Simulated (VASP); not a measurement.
# Cs2InAgCl6 (Fm-3m) in VASP: notebook, part 2 of 2

VASP 6.6.1.

**4. Single point, PBEsol (26.31 Å³/atom)**

This run uses another cell than the first one, of 26.31 Å³/atom.

INCAR reads:

```
SYSTEM = Cs2InAgCl6
  PREC = Accurate
  ENCUT = 520
  EDIFF = 1E-6
  ISMEAR = 0
  SIGMA = 0.02
  LREAL = .False.
  LASPH = .True.
  NELM = 60
  ALGO = Normal
  ISIF = 2
  LWAVE = .False.
  LCHARG = .False.
  GGA = PS
  NBANDS = 53
```

KPOINTS reads:

```
Automatic mesh
0
Gamma
  6 6 6
  0 0 0
```

POSCAR reads:

```
Cs2InAgCl6
1.0
    0.0000000000      5.0856708787      5.0856708787
    5.0856708787      0.0000000000      5.0856708787
    5.0856708787      5.0856708787      0.0000000000
Cs In Ag Cl
2 1 1 6
Direct
    0.2500000000      0.2500000000      0.2500000000
    0.7500000000      0.7500000000      0.7500000000
    0.0000000000      0.0000000000      0.0000000000
    0.5000000000      0.5000000000      0.5000000000
    0.7543556715      0.2456443285      0.2456443285
    0.2456443285      0.7543556715      0.2456443285
    0.2456443285      0.7543556715      0.7543556715
    0.7543556715      0.2456443285      0.7543556715
    0.2456443285      0.2456443285      0.7543556715
    0.7543556715      0.7543556715      0.2456443285
```

Potentials or basis: VASP PAW PBE potentials, release 64 (Cs_sv, In_d, Ag, Cl).

On the command line:

```bash
$ cat potpaw_PBE.64/Cs_sv/POTCAR potpaw_PBE.64/In_d/POTCAR potpaw_PBE.64/Ag/POTCAR potpaw_PBE.64/Cl/POTCAR > POTCAR
$ mpirun -np 1 vasp_std > vasp.out
```

OUTCAR:

```text
SYSTEM = Cs2InAgCl6
   PREC = Accurate
   ENCUT = 520
   EDIFF = 1E-6
   ISMEAR = 0
   LREAL = .False.
   LASPH = .True.
   NELM = 60
   ISIF = 2
   GGA = PS

 ion  position               nearest neighbor table
   1  0.250  0.250  0.250-
   2  0.750  0.750  0.750-
   3  0.000  0.000  0.000-   5 2.50   6 2.50   7 2.50   8 2.50   9 2.50  10 2.50
   4  0.500  0.500  0.500-   5 2.59   6 2.59   7 2.59   8 2.59   9 2.59  10 2.59
   5  0.754  0.246  0.246-   3 2.50   4 2.59
   6  0.246  0.754  0.246-   3 2.50   4 2.59
   7  0.246  0.754  0.754-   3 2.50   4 2.59
   8  0.754  0.246  0.754-   3 2.50   4 2.59
   9  0.246  0.246  0.754-   3 2.50   4 2.59
  10  0.754  0.754  0.246-   3 2.50   4 2.59

  LATTYP: Found a face centered cubic cell.
 ALAT       =    10.1713417574

  Lattice vectors:

 A1 = (   0.0000000000,   5.0856708787,   5.0856708787)
 A2 = (   5.0856708787,   0.0000000000,   5.0856708787)
 A3 = (   5.0856708787,   5.0856708787,   0.0000000000)

[... 188 lines left out ...]

 k-point     1 :       0.0000    0.0000    0.0000
  band No.  band energies     occupation
      1     -17.6253      2.00000
      2     -17.5915      2.00000
      3     -12.6715      2.00000
      4     -12.6715      2.00000
      5     -12.6647      2.00000
      6     -12.0335      2.00000
[... 885 lines left out ...]
     52       9.4951      0.00000
     53       9.7893      0.00000

------------------------ aborting loop because EDIFF is reached ----------------------------------------

  FORCE on cell =-STRESS in cart. coord.  units (eV):
  Direction    XX          YY          ZZ          XY          YZ          ZX
  --------------------------------------------------------------------------------------
  -------------------------------------------------------------------------------------
  Total        3.9118744      3.9118744      3.9118744      0.0000000      0.0000000     -0.0000000
  in kB       23.8243321     23.8243321     23.8243321      0.0000000      0.0000000     -0.0000000
  external PRESSURE =      23.8243321 kB  Pullay stress =       0.0000000 kB

 VOLUME and BASIS-vectors are now :
 -----------------------------------------------------------------------------
  energy-cutoff  :      520.00
  volume of cell :      263.07
      direct lattice vectors                 reciprocal lattice vectors
     0.000000000  5.085670879  5.085670879    -0.098315446  0.098315446  0.098315446
     5.085670879  0.000000000  5.085670879     0.098315446 -0.098315446  0.098315446
     5.085670879  5.085670879  0.000000000     0.098315446  0.098315446 -0.098315446

 POSITION                                       TOTAL-FORCE (eV/Angst)
 -----------------------------------------------------------------------------------
      2.54284      2.54284      2.54284        -0.000000     -0.000000      0.000000
      7.62851      7.62851      7.62851        -0.000000      0.000000      0.000000
      0.00000      0.00000      0.00000        -0.000000      0.000000      0.000000
      5.08567      5.08567      5.08567        -0.000000      0.000000      0.000000
      2.49853      5.08567      5.08567         0.004392      0.000000      0.000000
      5.08567      2.49853      5.08567        -0.000000      0.004392      0.000000
      7.67281      5.08567      5.08567        -0.004392      0.000000      0.000000
      5.08567      7.67281      5.08567        -0.000000     -0.004392      0.000000
      5.08567      5.08567      2.49853        -0.000000      0.000000      0.004392
      5.08567      5.08567      7.67281        -0.000000      0.000000     -0.004392
 -----------------------------------------------------------------------------------
    total drift:                                0.000000      0.000000      0.000000

  FREE ENERGIE OF THE ION-ELECTRON SYSTEM (eV)
  ---------------------------------------------------
  free  energy   TOTEN  =       -33.9634590922 eV

  energy  without entropy=      -33.9634590922  energy(sigma->0) =      -33.96345909
```

OSZICAR:

```text
N       E                     dE             d eps       ncg     rms          rms(c)
DAV:   1     0.769323634116E+03    0.76932E+03   -0.36706E+04  1696   0.149E+03
DAV:   2     0.674223040680E+02   -0.70190E+03   -0.66912E+03  2000   0.334E+02
DAV:   3    -0.308728359559E+02   -0.98295E+02   -0.97229E+02  1995   0.142E+02
DAV:   4    -0.351263358430E+02   -0.42535E+01   -0.42298E+01  2112   0.329E+01
DAV:   5    -0.353156190450E+02   -0.18928E+00   -0.18913E+00  2496   0.654E+00    0.127E+01
DAV:   6    -0.340390954741E+02    0.12765E+01   -0.35294E+00  2195   0.154E+01    0.856E+00
DAV:   7    -0.339620230414E+02    0.77072E-01   -0.12470E+00  2544   0.720E+00    0.383E+00
DAV:   8    -0.339626671985E+02   -0.64416E-03   -0.13041E-01  2198   0.171E+00    0.905E-01
DAV:   9    -0.339629976422E+02   -0.33044E-03   -0.98570E-03  2544   0.521E-01    0.288E-01
DAV:  10    -0.339633789845E+02   -0.38134E-03   -0.91119E-04  2609   0.310E-01    0.753E-02
DAV:  11    -0.339634357787E+02   -0.56794E-04   -0.14603E-04  2072   0.562E-02    0.383E-02
DAV:  12    -0.339634562541E+02   -0.20475E-04   -0.22125E-05  2121   0.370E-02    0.117E-02
DAV:  13    -0.339634583145E+02   -0.20604E-05   -0.29565E-06  1776   0.104E-02    0.546E-03
DAV:  14    -0.339634590922E+02   -0.77767E-06   -0.97861E-07  1294   0.675E-03
   1 F= -.33963459E+02 E0= -.33963459E+02  d E =-.129390E-11
```

stdout:

```text
POSCAR found type information on POSCAR CsInAgCl
 POSCAR found :  4 types and      10 ions
 scaLAPACK will be used
 -----------------------------------------------------------------------------
|                                                                             |
|                                                                             |
|     You enforced a specific xc type in the INCAR file but a different       |
|     I HOPE YOU KNOW WHAT YOU ARE DOING!                                     |
|                                                                             |
 -----------------------------------------------------------------------------

 LDA part: xc-table for (Slater+PW92), standard interpolation
 POSCAR, INCAR and KPOINTS ok, starting setup
 FFT: planning ... GRIDC
 FFT: planning ... GRID_SOFT
 FFT: planning ... GRID
 WAVECAR not read
 entering main loop
```

Wall time 8.7 min (1 thread of Intel Xeon Platinum 8259CL at 2.50GHz (Skylake/Cascade Lake), shared host); peak memory 0.53 GiB.

Results:

| Property | Result |
| --- | --- |
| Free energy | -33.9635 eV |
| Pressure | 2.4 GPa |
| Largest force | 0.004 eV/Å |
| Band gap on the k mesh | 0.74 eV |

Forces on the atoms (eV/Å):
```
Cs   0.000  0.000  0.000
Cs   0.000  0.000  0.000
In   0.000  0.000  0.000
Ag   0.000  0.000  0.000
Cl   0.004  0.000  0.000
Cl   0.000  0.004  0.000
Cl  -0.004  0.000  0.000
Cl   0.000 -0.004  0.000
Cl   0.000  0.000  0.004
Cl   0.000  0.000 -0.004
```

Levels at points of the mesh, in eV from the valence-band top:
| k point | band 38 | band 39 | band 40 | band 41 | band 42 | band 43 | band 44 | band 45 | band 46 | band 47 |
| --- | --- | --- | --- | --- | --- | --- | --- | --- | --- | --- |
| (0.00, 0.00, 0.00) | -1.33 | -1.33 | -1.33 | 0.00 | 0.00 | 0.74 | 4.79 | 4.79 | 4.79 | 4.90 |
| (0.50, 0.00, 0.00) | -1.60 | -1.57 | -1.57 | -0.67 | -0.67 | 2.57 | 3.91 | 6.14 | 6.17 | 6.17 |
| (0.50, 0.50, 0.00) | -1.92 | -1.35 | -1.31 | -1.31 | -0.01 | 3.55 | 6.12 | 6.17 | 6.17 | 6.25 |

Caveat: semilocal functionals underestimate gaps, and a narrow one can read as zero; the PAW data sets were made with another functional, which shifts forces and pressure a little; spin-orbit coupling is left out, which moves the levels of the heavy elements. A k mesh can miss the band edges.

**5. Summary**

| cell | gap on the mesh (eV) | pressure (GPa) |
| --- | --- | --- |
| a = 7.036 Å, angles 60.0°, 10 atoms, atomic positions A | 0.71 | 5.9 |
| a = 7.115 Å, angles 60.0°, 10 atoms, atomic positions B | 0.72 | 4.0 |
| a = 7.192 Å, angles 60.0°, 10 atoms, atomic positions C | 0.74 | 2.4 |

Alike in all rows: task single point; level PBEsol; potentials or basis VASP PAW PBE potentials, release 64 (Cs_sv, In_d, Ag, Cl); no spin polarisation; k mesh 6 × 6 × 6; cutoff (eV) 520; smearing gaussian 0.02 eV.

Caveats: semilocal functionals underestimate gaps, and a narrow one can read as zero; the PAW data sets were made with another functional, which shifts forces and pressure a little; spin-orbit coupling is left out, which moves the levels of the heavy elements; the cell stands under pressure (at least some runs).

Absolute energies hang on the potentials; compare differences alone.
